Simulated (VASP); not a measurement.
# BPO4 (I-4) in VASP: further runs, part 2 of 2

VASP 6.6.1.

### 4 Band structure, vdW-DF

The input, run.py:

```python
from ase.calculators.vasp import Vasp
from ase.dft.bandgap import bandgap
from ase.io import read

atoms = read('BPO4.cif', primitive_cell=True, subtrans_included=False)
calc = Vasp(
    directory='calc',
    xc='vdw-df',
    pp='PBE',
    setups={'base': 'minimal', 'O': '_s', 'B': '_s'},
    prec='Accurate',
    encut=400,
    ediff=1e-06,
    ismear=-1,
    sigma=0.02,
    lreal=False,
    lasph=True,
    nelm=100,
    algo='Normal',
    isif=2,
    lwave=False,
    lcharg=True,
    kpts=[9, 9, 9],
    gamma=True,
)
atoms.calc = calc

print('energy (eV):', atoms.get_potential_energy())
print('free energy (eV):', atoms.get_potential_energy(force_consistent=True))
efermi = calc.get_fermi_level()
print('Fermi level (eV):', efermi)
path = atoms.cell.bandpath(npoints=40, eps=1e-4)
print('path:', path.path)
calc.set(kpts=path.kpts, reciprocal=True, icharg=11, isym=0, lcharg=False)
calc.calculate(atoms)
print('gap on the path (eV):', bandgap(calc, efermi=efermi)[0])
print('direct gap on the path (eV):', bandgap(calc, efermi=efermi, direct=True)[0])
```

The input, BPO4.cif:

```cif
data_BPO4
_cell_length_a 4.33200000
_cell_length_b 4.33200000
_cell_length_c 6.64000000
_cell_angle_alpha 90.00000000
_cell_angle_beta 90.00000000
_cell_angle_gamma 90.00000000
_space_group_name_H-M_alt 'I-4'
_space_group_name_Hall 'I -4'
_space_group_IT_number 82
loop_
_space_group_symop_operation_xyz
'x,y,z'
'y,-x,-z'
'-x,-y,z'
'-y,x,-z'
'x+1/2,y+1/2,z+1/2'
'y+1/2,-x+1/2,-z+1/2'
'-x+1/2,-y+1/2,z+1/2'
'-y+1/2,x+1/2,-z+1/2'
loop_
_atom_site_label
_atom_site_type_symbol
_atom_site_symmetry_multiplicity
_atom_site_Wyckoff_symbol
_atom_site_fract_x
_atom_site_fract_y
_atom_site_fract_z
_atom_site_occupancy
P1 P 2 a 0.0000000000 0.0000000000 0.0000000000 1
O1 O 8 g 0.2400000000 0.6380000000 0.3690000000 1
B1 B 2 c 0.0000000000 0.5000000000 0.2500000000 1
```

Potentials or basis: VASP PAW PBE potentials, release 64 (O_s, P, B_s).

The run is started by

```bash
$ python run.py
```

Standard output:

```text
<dir> UserWarning: vdW has been enabled, however no location for the vdw_kernel.bindat file has been specified. Set ASE_VASP_VDW environment variable to copy the vdW kernel.
  warnings.warn(
energy (eV): -34.16981506
free energy (eV): -34.16981506
Fermi level (eV): 1.79481499
path: GXYSGZS1NPY1Z,XP
gap on the path (eV): 7.5648
direct gap on the path (eV): 7.763
```

OUTCAR:

```text
ENCUT = 400.000000
   EDIFF = 1.00e-06
   GGA = RE
   PREC = Accurate
   ICHARG = 11
   ISIF = 2
   ISMEAR = -1
   ISYM = 0
   NELM = 100
[... 734 lines left out ...]
      0.00000      0.00000      0.00000        -0.132892     -0.092232     -0.195939
      0.00000      2.16600      1.66000         0.141300     -0.158987     -0.124551
 -----------------------------------------------------------------------------------
    total drift:                                0.009306     -0.000044      0.012285

  FREE ENERGIE OF THE ION-ELECTRON SYSTEM (eV)
  ---------------------------------------------------
  free  energy   TOTEN  =       -34.2485670142 eV

  energy  without entropy=      -34.2485670142  energy(sigma->0) =      -34.24856701

Total vdW correction in eV:      6.0899145
```

INCAR:

```text
AGGAC = 0.000000
ENCUT = 400.000000
SIGMA = 0.020000
EDIFF = 1.00e-06
ALGO = Normal
GGA = RE
PREC = Accurate
ICHARG = 11
ISIF = 2
ISMEAR = -1
ISYM = 0
NELM = 100
LASPH = .TRUE.
LCHARG = .FALSE.
LUSE_VDW = .TRUE.
LWAVE = .FALSE.
LREAL = .FALSE.
```

It took 2.4 min on 1 thread of Intel Xeon 6975P-C (Granite Rapids), shared host; peak memory 0.34 GiB.

Results:

| Quantity | Value |
| --- | --- |
| Band gap along the path | 7.56 eV, indirect (least direct gap 7.76 eV) |

Levels at the corners of the path, in eV from the Fermi level:
| point | band 13 | band 14 | band 15 | band 16 | band 17 | band 18 | band 19 | band 20 |
| --- | --- | --- | --- | --- | --- | --- | --- | --- |
| Γ | -1.65 | -1.49 | -0.63 | -0.63 | 7.13 | 8.25 | 10.27 | 10.27 |
| X | -1.28 | -1.01 | -0.62 | -0.53 | 9.06 | 9.45 | 9.65 | 10.43 |
| Y | -1.39 | -1.23 | -0.72 | -0.62 | 8.99 | 9.40 | 9.62 | 10.30 |
| S | -1.78 | -1.62 | -0.69 | -0.56 | 8.86 | 9.19 | 9.87 | 10.26 |
| Γ | -1.65 | -1.49 | -0.63 | -0.63 | 7.13 | 8.25 | 10.27 | 10.28 |
| Z | -2.44 | -2.40 | -0.43 | -0.43 | 9.30 | 9.30 | 9.64 | 9.71 |
| S1 | -1.78 | -1.62 | -0.69 | -0.56 | 8.86 | 9.19 | 9.87 | 10.26 |
| N | -1.86 | -1.19 | -0.79 | -0.46 | 8.59 | 9.41 | 9.92 | 10.31 |
| P | -1.39 | -1.07 | -0.75 | -0.65 | 9.06 | 9.24 | 9.70 | 10.13 |
| Y1 | -1.39 | -1.23 | -0.72 | -0.62 | 8.99 | 9.40 | 9.62 | 10.30 |
| Z | -2.44 | -2.40 | -0.43 | -0.43 | 9.30 | 9.30 | 9.64 | 9.71 |
| X | -1.28 | -1.01 | -0.62 | -0.53 | 9.06 | 9.45 | 9.65 | 10.43 |
| P | -1.39 | -1.07 | -0.75 | -0.65 | 9.06 | 9.24 | 9.70 | 10.13 |

Caveat: the log is that of the step along the path at fixed density, whose energy, stress, charges and moments have no meaning.

### 5 Chemical shielding, vdW-DF-cx

The input, INCAR:

```
SYSTEM = BPO4
AGGAC = 0.0
ALGO = Normal
DQ = 0.001
EDIFF = 1E-8
ENCUT = 300
GGA = CX
ICHIBARE = 1
ISIF = 2
ISMEAR = -1
LASPH = .True.
LCHARG = .False.
LCHIMAG = .True.
LNMR_SYM_RED = .True.
LREAL = .False.
LUSE_VDW = .True.
LWAVE = .False.
NELM = 80
PREC = Accurate
SIGMA = 0.05
```

The input, KPOINTS:

```
k-points
0
Gamma
  9 9 9
  0 0 0
```

The input, POSCAR:

```
BPO4
4.5172
   -0.479500575578      0.479500575578      0.734968564598
    0.479500575578     -0.479500575578      0.734968564598
    0.479500575578      0.479500575578     -0.734968564598
P O B
1 4 1
Direct
    0.0000000000      0.0000000000      0.0000000000
    0.0070000000      0.6090000000      0.8780000000
    0.8710000000      0.9930000000      0.6020000000
    0.7310000000      0.1290000000      0.1220000000
    0.3910000000      0.2690000000      0.3980000000
    0.7500000000      0.2500000000      0.5000000000
```

Potentials or basis: VASP PAW PBE potentials, release 64 (P, O, B).

The run is started by

```bash
$ cat potpaw_PBE.64/P/POTCAR potpaw_PBE.64/O/POTCAR potpaw_PBE.64/B/POTCAR > POTCAR
$ mpirun -np 1 vasp_std > vasp.out
```

OUTCAR:

```text
SYSTEM = BPO4
   EDIFF = 1E-8
   ENCUT = 300
   GGA = CX
   ISIF = 2
   ISMEAR = -1
   LASPH = .True.
   LREAL = .False.
   NELM = 80
   PREC = Accurate

 ion  position               nearest neighbor table
   1  0.000  0.000  0.000-   2 1.54   4 1.54   5 1.54   3 1.54
   2  0.007  0.609  0.878-   6 1.44   1 1.54
   3  0.871  0.993  0.602-   6 1.44   1 1.54
   4  0.731  0.129  0.122-   6 1.44   1 1.54
   5  0.391  0.269  0.398-   6 1.44   1 1.54
[... 834 lines left out ...]
  Core contribution to magnetic susceptibility:     -2.50  10^-6 cm^3/mole
 --------------------------------------------------------------------------

  CSA tensor (J. Mason, Solid State Nucl. Magn. Reson. 2, 285 (1993))
  for chemical shielding  (including the isotropic core contribution)

  BDIR labels direction of applied magnetic field (i.e. B0)
  For BDIR==1, B0 along x-axis, etc.
  Induced field listed along cartesian directions for each BDIR
 ------------------------------------------------------------------------------------------
                 EXCLUDING G=0 CONTRIBUTION              INCLUDING G=0 CONTRIBUTION
 ------------------------------------------------------------------------------------------
  ion  BDIR            X           Y           Z                X           Y           Z
          (   iso_shield        span        skew ) (   iso_shield        span        skew )
 ------------------------------------------------------------------------------------------
    1     1     321.7652    -39.5904      0.0000         331.0480    -39.5146      0.0000
          2      39.5904    321.7652      0.0000          39.5146    331.0480      0.0000
          3       0.0000      0.0000    334.1567           0.0000      0.0000    343.4153
          (     325.8957     12.3915      1.0000 ) (     335.1704     12.3674      1.0000 )
[... 21 lines left out ...]
    6     1      92.2616      4.5648      0.0000         101.5443      4.6406      0.0000
          2      -4.5648     92.2616      0.0000          -4.6406    101.5443      0.0000
          3       0.0000     -0.0000     95.4782           0.0000     -0.0000    104.7368
          (      93.3338      3.2167      1.0000 ) (     102.6085      3.1925      1.0000 )
 ------------------------------------------------------------------------------------------
  IF SPAN.EQ.0, THEN SKEW IS ILL-DEFINED
 ------------------------------------------------------------------------------------------
```

stdout:

```text
POSCAR found type information on POSCAR P O B
 POSCAR found :  3 types and       6 ions
 scaLAPACK will be used
 -----------------------------------------------------------------------------
|                                                                             |
[... 63 lines left out ...]
RLQ:   3    -0.117779006341E+01   -0.22092E-02   -0.26978E-03  7540   0.200E-01
RLQ:   4    -0.117788769889E+01   -0.97635E-04   -0.27093E-04  7574   0.550E-02
RLQ:   5    -0.117790021145E+01   -0.12513E-04   -0.19052E-05  7020   0.149E-02
RLQ:   6    -0.117790106707E+01   -0.85562E-06   -0.28465E-06  6303   0.467E-03
RLQ:   7    -0.117790115120E+01   -0.84132E-07   -0.10951E-07  5024   0.113E-03
RLQ:   8    -0.117790115604E+01   -0.48404E-08   -0.15070E-08  4049   0.420E-04
```

Wall time 19 min (1 thread of Intel Xeon 6975P-C (Granite Rapids), shared host); peak memory 0.48 GiB.

The run converged, but a check on its numbers failed (symmetry, net force, bounds or a known fault of this set-up), so they aren't taken as properties of the crystal.

Caveat: the cutoff lies under the usual one of these potentials, so the numbers hold a large basis-set error.
